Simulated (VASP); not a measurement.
# HfCo2 (Fd-3m) in VASP: single point with PBEsol

Aim: the single point of HfCo2 with PBEsol.

Program: VASP 6.6.1. These are calculated values, not measurements. Logs are shortened: lines on timing, memory, paths and dates and some standing lists are left out, and cuts for length are marked.

## Step 1: The cell of the first run

It takes space group Fd-3m (No. 227, cubic). The conventional cell has a = 6.989 Å, b = 6.989 Å, c = 6.989 Å, α = 90.00°, β = 90.00°, γ = 90.00°. Hf (site symmetry -43m) has 12 Co at 2.90 Å and 4 Hf at 3.03 Å within 3.8 Å. Co (site symmetry -3m) has 6 Co at 2.47 Å and 6 Hf at 2.90 Å within 3.3 Å.

## Step 2: Single point, PBEsol, collinear spin, ferromagnetic start (14.22 Å³/atom)

The input, INCAR:

```
ALGO = Normal
EDIFF = 1E-6
ENCUT = 520
GGA = PS
ISIF = 2
ISMEAR = 0
ISPIN = 2
LASPH = T
LCHARG = F
LMAXMIX = 4
LORBIT = 11
LREAL = F
LWAVE = F
MAGMOM = 0 0 0.18 0.18 0.18 0.18
NBANDS = 41
NELM = 150
PREC = Accurate
SIGMA = 0.1
```

The input, KPOINTS:

```
k-points
0
Gamma
  10 10 10
```

The input, POSCAR:

```
HfCo2
1.0
    0.0000000000      3.4943202322      3.4943202322
    3.4943202322      0.0000000000      3.4943202322
    3.4943202322      3.4943202322      0.0000000000
Hf Co
2 4
Direct
    0.5000000000      0.5000000000      0.5000000000
    0.7500000000      0.7500000000      0.7500000000
    0.1250000000      0.1250000000      0.1250000000
    0.6250000000      0.1250000000      0.1250000000
    0.1250000000      0.1250000000      0.6250000000
    0.1250000000      0.6250000000      0.1250000000
```

Potentials or basis: VASP PAW PBE potentials, release 64 (Hf_pv, Co).

On the command line:

```
cat potpaw_PBE.64/Hf_pv/POTCAR potpaw_PBE.64/Co/POTCAR > POTCAR
mpirun -np 1 vasp_std > vasp.out
```

OUTCAR:

```text
EDIFF = 1E-6
   ENCUT = 520
   GGA = PS
   ISIF = 2
   ISMEAR = 0
   ISPIN = 2
   LASPH = T
   LORBIT = 11
   LREAL = F
   NELM = 150
   PREC = Accurate

 ion  position               nearest neighbor table
   1  0.500  0.500  0.500-   3 2.90   5 2.90   6 2.90   3 2.90   4 2.90   5 2.90   3 2.90   4 2.90
                             6 2.90   4 2.90   5 2.90   6 2.90   2 3.03   2 3.03   2 3.03   2 3.03
   2  0.750  0.750  0.750-   4 2.90   5 2.90   6 2.90   3 2.90   4 2.90   6 2.90   3 2.90   4 2.90
                             5 2.90   3 2.90   5 2.90   6 2.90   1 3.03   1 3.03   1 3.03   1 3.03
   3  0.125  0.125  0.125-   4 2.47   5 2.47   6 2.47   5 2.47   6 2.47   4 2.47   1 2.90   2 2.90
                             1 2.90   2 2.90   1 2.90   2 2.90
   4  0.625  0.125  0.125-   3 2.47   5 2.47   6 2.47   3 2.47   5 2.47   6 2.47   2 2.90   1 2.90
                             1 2.90   2 2.90   2 2.90   1 2.90
   5  0.125  0.125  0.625-   3 2.47   3 2.47   4 2.47   6 2.47   6 2.47   4 2.47   1 2.90   2 2.90
                             1 2.90   2 2.90   1 2.90   2 2.90
   6  0.125  0.625  0.125-   3 2.47   5 2.47   3 2.47   4 2.47   5 2.47   4 2.47   2 2.90   1 2.90
                             2 2.90   2 2.90   1 2.90   1 2.90

  LATTYP: Found a face centered cubic cell.
 ALAT       =     6.9886404644

  Lattice vectors:

 A1 = (   0.0000000000,   3.4943202322,   3.4943202322)
 A2 = (   3.4943202322,   0.0000000000,   3.4943202322)
 A3 = (   3.4943202322,   3.4943202322,   0.0000000000)

Analysis of symmetry for initial positions (statically):
=====================================================================
 Subroutine PRICEL returns:
 Original cell was already a primitive cell.

 Routine SETGRP: Setting up the symmetry group for a
 face centered cubic supercell.

 Subroutine GETGRP returns: Found 48 space group operations
 (whereof 24 operations were pure point group operations)
 out of a pool of 48 trial point group operations.

The static configuration has the point symmetry T_d .
 The point group associated with its full space group is O_h .

Analysis of symmetry for dynamics (positions and initial velocities):
=====================================================================
 Subroutine PRICEL returns:
 Original cell was already a primitive cell.

 Routine SETGRP: Setting up the symmetry group for a
 face centered cubic supercell.

 Subroutine GETGRP returns: Found 48 space group operations
 (whereof 24 operations were pure point group operations)
 out of a pool of 48 trial point group operations.

The dynamic configuration has the point symmetry T_d .
 The point group associated with its full space group is O_h .

Analysis of structural, dynamic, and magnetic symmetry:
=====================================================================
 Subroutine PRICEL returns:
 Original cell was already a primitive cell.

 Routine SETGRP: Setting up the symmetry group for a
 face centered cubic supercell.

 Subroutine GETGRP returns: Found 48 space group operations
 (whereof 24 operations were pure point group operations)
 out of a pool of 48 trial point group operations.

The overall configuration has the point symmetry T_d .
 The point group associated with its full space group is O_h .

 Subroutine INISYM returns: Found 48 space group operations
 (whereof 24 operations are pure point group operations),
 and found     1 'primitive' translations

----------------------------------------------------------------------------------------

                                     Primitive cell

  volume of cell :      85.3332

  direct lattice vectors                    reciprocal lattice vectors
     0.000000000  3.494320232  3.494320232    -0.143089347  0.143089347  0.143089347
     3.494320232  0.000000000  3.494320232     0.143089347 -0.143089347  0.143089347
     3.494320232  3.494320232  0.000000000     0.143089347  0.143089347 -0.143089347

  length of vectors
     4.941715064  4.941715064  4.941715064     0.247838019  0.247838019  0.247838019

  position of ions in fractional coordinates (direct lattice)
     0.500000000  0.500000000  0.500000000
     0.750000000  0.750000000  0.750000000
     0.125000000  0.125000000  0.125000000
     0.625000000  0.125000000  0.125000000
[... 66 lines left out ...]
   number of dos      NEDOS =    301   number of ions     NIONS =      6
   total plane-waves  NPLWV =  64000
   dimension x,y,z NGX =    40 NGY =   40 NGZ =   40
   dimension x,y,z NGXF=    80 NGYF=   80 NGZF=   80
   ions per type =               2   4
   NGX,Y,Z   is equivalent  to a cutoff of  13.46, 13.46, 13.46 a.u.
   NGXF,Y,Z  is equivalent  to a cutoff of  26.91, 26.91, 26.91 a.u.
 SYSTEM =  unknown system
   PREC   = accura    normal or accurate (medium, high low for compatibility)
   ISTART =      0    job   : 0-new  1-cont  2-samecut
   ICHARG =      2    charge: 1-file 2-atom 10-const
   ISPIN  =      2    spin polarized calculation?
   LNONCOLLINEAR =      F non collinear calculations
   LSORBIT =      F    spin-orbit coupling
   LASPH  =      T    aspherical Exc in radial PAW
   ENCUT  =  520.0 eV  38.22 Ry    6.18 a.u.   9.19  9.19  9.19*2*pi/ulx,y,z
   NELM   =    150;   NELMIN=  2; NELMDL= -5     # of ELM steps
   EDIFF  = 0.1E-05   stopping-criterion for ELM
   LREAL  =      F    real-space projection
   EDIFFG = 0.1E-04   stopping-criterion for IOM
   NSW    =      0    number of steps for IOM
   IBRION =     -1    ionic relax: 0-MD 1-quasi-New 2-CG
   NFREE  =      0    steps in history (QN), initial steepest desc. (CG)
   ISIF   =      2    stress and relaxation
   ISYM   =      2    0-nonsym 1-usesym 2-fastsym
   POTIM  = 0.5000    time-step for ionic-motion
   TEBEG  =    0.0;   TEEND  =   0.0 temperature during run
   PSTRESS=    0.0 pullay stress
   NELECT =      56.0000    total number of electrons
   NUPDOWN=      -1.0000    fix difference up-down
   EMIN   =  10.00;   EMAX   =-10.00  energy-range for DOS
   EFERMI =   0.00;   METHOD = LEGACY
   ISMEAR =     0;   SIGMA  =   0.10  broadening in eV -4-tet -1-fermi 0-gaus
   EFERMI_NEDOS =   21; number of points for ismear=-14 and -15
   IALGO  =     38    algorithm
   IMIX   =      4    mixing-type and parameters
     AMIX     =   0.40;   BMIX     =  1.00
     AMIX_MAG =   1.60;   BMIX_MAG =  1.00
  volume/ion in A,a.u.               =      14.22        95.98
  Fermi-wavevector in a.u.,A,eV,Ry     =   1.422650  2.688419 27.537289  2.023934
  Thomas-Fermi vector in A             =   2.543331
   LORBIT       =     11    0 simple, 1 ext, 2 COOP (PROOUT), +10 PAW based schemes
   GGA     = PS    functional components
   LHFCALC =     F    Hartree Fock is set to
   AEXX    =    0.0000 exact exchange contribution
   IVDW    =     0    specifies the selected vdW correction
   LEPSILON=     F    determine dielectric tensor
   LRPA    =     F    only Hartree local field effects (RPA)
 spin polarized calculation
 Gauss-broadening in eV      SIGMA  =   0.10
  energy-cutoff  :      520.00
  volume of cell :       85.33
 maximum number of plane-waves:      2332
 NGX is ok and might be reduce to    40
   NGX = 19   NGY = 19   NGZ = 19

 number of electron      55.9999980 magnetization      -0.0021042

 number of electron      55.9999980 magnetization       0.0012029

 Free energy of the ion-electron system (eV)
  ---------------------------------------------------
  ext. energy  EPLUGINS =         0.00000000
  ---------------------------------------------------
  free energy    TOTEN  =       -53.95690793 eV

  energy without entropy =      -53.90600870  energy(sigma->0) =      -53.93145831

 E-fermi :   7.4907     XC(G=0): -12.6821

 val. band max:        7.4896510000   @ k =   0.3000   0.2000   0.0000
 cond. band min:       7.4944884722   @ k =  -0.3000   0.1000   0.0000
 fundamental gap:      0.0048374722
 Fermi energy:         7.4907150990

 spin component 1

 k-point     1 :       0.0000    0.0000    0.0000
  band No.  band energies     occupation
      1     -23.2036      1.00000
      2     -23.2036      1.00000
      3     -23.2036      1.00000
      4     -22.8659      1.00000
      5     -22.8659      1.00000
      6     -22.8659      1.00000
[... 1021 lines left out ...]
     39      12.5184      0.00000
     40      12.6001      0.00000

 [... further k-points ...]

 spin component 2

 k-point     1 :       0.0000    0.0000    0.0000
  band No.  band energies     occupation
      1     -23.2036      1.00000
      2     -23.2036      1.00000
      3     -23.2036      1.00000
      4     -22.8659      1.00000
      5     -22.8659      1.00000
      6     -22.8659      1.00000
[... 1021 lines left out ...]
     39      12.5185      0.00000
     40      12.6001      0.00000

 [... further k-points ...]

 [bands above 40 left out]

------------------------ aborting loop because EDIFF is reached ----------------------------------------

  FORCE on cell =-STRESS in cart. coord.  units (eV):
  Direction    XX          YY          ZZ          XY          YZ          ZX
  --------------------------------------------------------------------------------------
  -------------------------------------------------------------------------------------
  Total       -9.3894887     -9.3894887     -9.3894887      0.0000000      0.0000000      0.0000000
  in kB     -176.2927375   -176.2927375   -176.2927375      0.0000000      0.0000000      0.0000000
  external PRESSURE =    -176.2927375 kB  Pullay stress =       0.0000000 kB

 VOLUME and BASIS-vectors are now :
 -----------------------------------------------------------------------------
  energy-cutoff  :      520.00
  volume of cell :       85.33
      direct lattice vectors                 reciprocal lattice vectors
     0.000000000  3.494320232  3.494320232    -0.143089347  0.143089347  0.143089347
     3.494320232  0.000000000  3.494320232     0.143089347 -0.143089347  0.143089347
     3.494320232  3.494320232  0.000000000     0.143089347  0.143089347 -0.143089347

 POSITION                                       TOTAL-FORCE (eV/Angst)
 -----------------------------------------------------------------------------------
      3.49432      3.49432      3.49432        -0.000000     -0.000000     -0.000000
      5.24148      5.24148      5.24148         0.000000      0.000000      0.000000
      0.87358      0.87358      0.87358        -0.000000     -0.000000     -0.000000
      0.87358      2.62074      2.62074        -0.000000     -0.000000     -0.000000
      2.62074      2.62074      0.87358        -0.000000     -0.000000     -0.000000
      2.62074      0.87358      2.62074        -0.000000     -0.000000     -0.000000
 -----------------------------------------------------------------------------------
    total drift:                                0.000000     -0.000000      0.000000

  FREE ENERGIE OF THE ION-ELECTRON SYSTEM (eV)
  ---------------------------------------------------
  free  energy   TOTEN  =       -53.9569079307 eV

  energy  without entropy=      -53.9060086977  energy(sigma->0) =      -53.93145831

 total charge

# of ion       s       p       d       tot
------------------------------------------
    1        0.373   6.447   1.524   8.344
    2        0.373   6.447   1.524   8.344
    3        0.494   0.492   7.278   8.264
    4        0.494   0.492   7.278   8.264
    5        0.494   0.492   7.278   8.264
    6        0.494   0.492   7.278   8.264
--------------------------------------------------
tot          2.720  14.861  32.160  49.742

 magnetization (x)

# of ion       s       p       d       tot
------------------------------------------
    1        0.000  -0.000  -0.000  -0.000
    2        0.000  -0.000  -0.000  -0.000
    3       -0.000   0.000   0.000   0.000
    4       -0.000   0.000   0.000   0.000
    5       -0.000   0.000   0.000   0.000
    6       -0.000   0.000   0.000   0.000
--------------------------------------------------
tot          0.000  -0.000   0.002   0.002
```

It took 16 min on 1 thread of Intel Xeon 8259CL, shared host; peak memory 0.45 GiB.

Results:

| Item | Value |
| --- | --- |
| Free energy | -53.9569 eV |
| Pressure | -17.6 GPa |
| Band gap on the k mesh | zero (filled and empty bands overlap) |
| Net moment | 0.00 μB per cell |
| Valence electrons inside the program's atomic spheres | Hf 8.34; Co 8.26 |

Caveat: the cell stands under tension; the PAW data sets were made with another functional, which shifts forces and pressure a little; spin-orbit coupling is left out, which moves the levels of the heavy elements.
